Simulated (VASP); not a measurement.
**BaCuSeO under changes of volume**

One of the cells (23.163 Å³/atom); the others are scaled copies at fixed shape and fractional positions:

```
CELL_PARAMETERS angstrom
4.33820 0.00000 0.00000
0.00000 4.33820 0.00000
0.00000 0.00000 9.84634
ATOMIC_POSITIONS crystal
Ba 0.50000 0.00000 0.35977
Ba 0.00000 0.50000 0.64023
Se 0.00000 0.50000 0.13032
Se 0.50000 0.00000 0.86968
Cu 0.00000 0.00000 0.00000
Cu 0.50000 0.50000 0.00000
O 0.00000 0.00000 0.50000
O 0.50000 0.50000 0.50000
```

The cell comes from a database or a generator and needn't be the stable form of this composition.

- Program: VASP 6.6.1
- Functional: PBE
- Potentials or basis: VASP PAW PBE potentials, release 64 (Ba_sv, Se, Cu, O)
- Cutoff: 520 eV
- k mesh: 6 × 6 × 3
- Occupations: fermi-dirac, width 0.05 eV
- Spin: no spin polarisation

| volume (Å³/atom) | energy over the lowest point (meV/atom) | pressure (GPa) | largest force (eV/Å) |
| --- | --- | --- | --- |
| 21.347 | 13.16 | 3.8 | 0.360 |
| 21.801 | 4.59 | 2.3 | 0.197 |
| 22.255 | 0.00 | 1.0 | 0.055 |
| 23.163 | ? | ? | ? |
| 23.618 | 6.10 | -2.2 | 0.467 |
| 24.072 | 13.62 | -3.1 | 0.595 |

**Question.** What does the run at 23.163 Å³/atom give?

**Answer.** Energy over the lowest point 1.12 meV/atom; pressure -1.3 GPa; largest force 0.327 eV/Å.

Worked out: A Birch-Murnaghan fit of order 3 (a polynomial in V^(-2/3)) to the other rows has its minimum at 22.62 Å³/atom with B0 = V·E''(V) = 57 GPa and B' = 4.6 at fixed shape and positions, which overstates the stiffness. It gives 1.11 meV/atom at 23.163 Å³/atom, against the run's 1.12, and -dE/dV = -1.3 GPa, against -1.3.

Energies are extrapolated to zero smearing.

Caveats: the run has no spin polarisation.

Cost: 6 timed runs behind this (PBE equation of state; inputs of 8 atoms) took 4.2 to 7.4 min of wall time each (median 5.8 min), on one MPI rank of Intel Xeon Platinum 8175M (Skylake/Cascade Lake). Launch command: `mpirun -np 1 vasp_std > vasp.out`. The hosts were shared, so the times are rough.
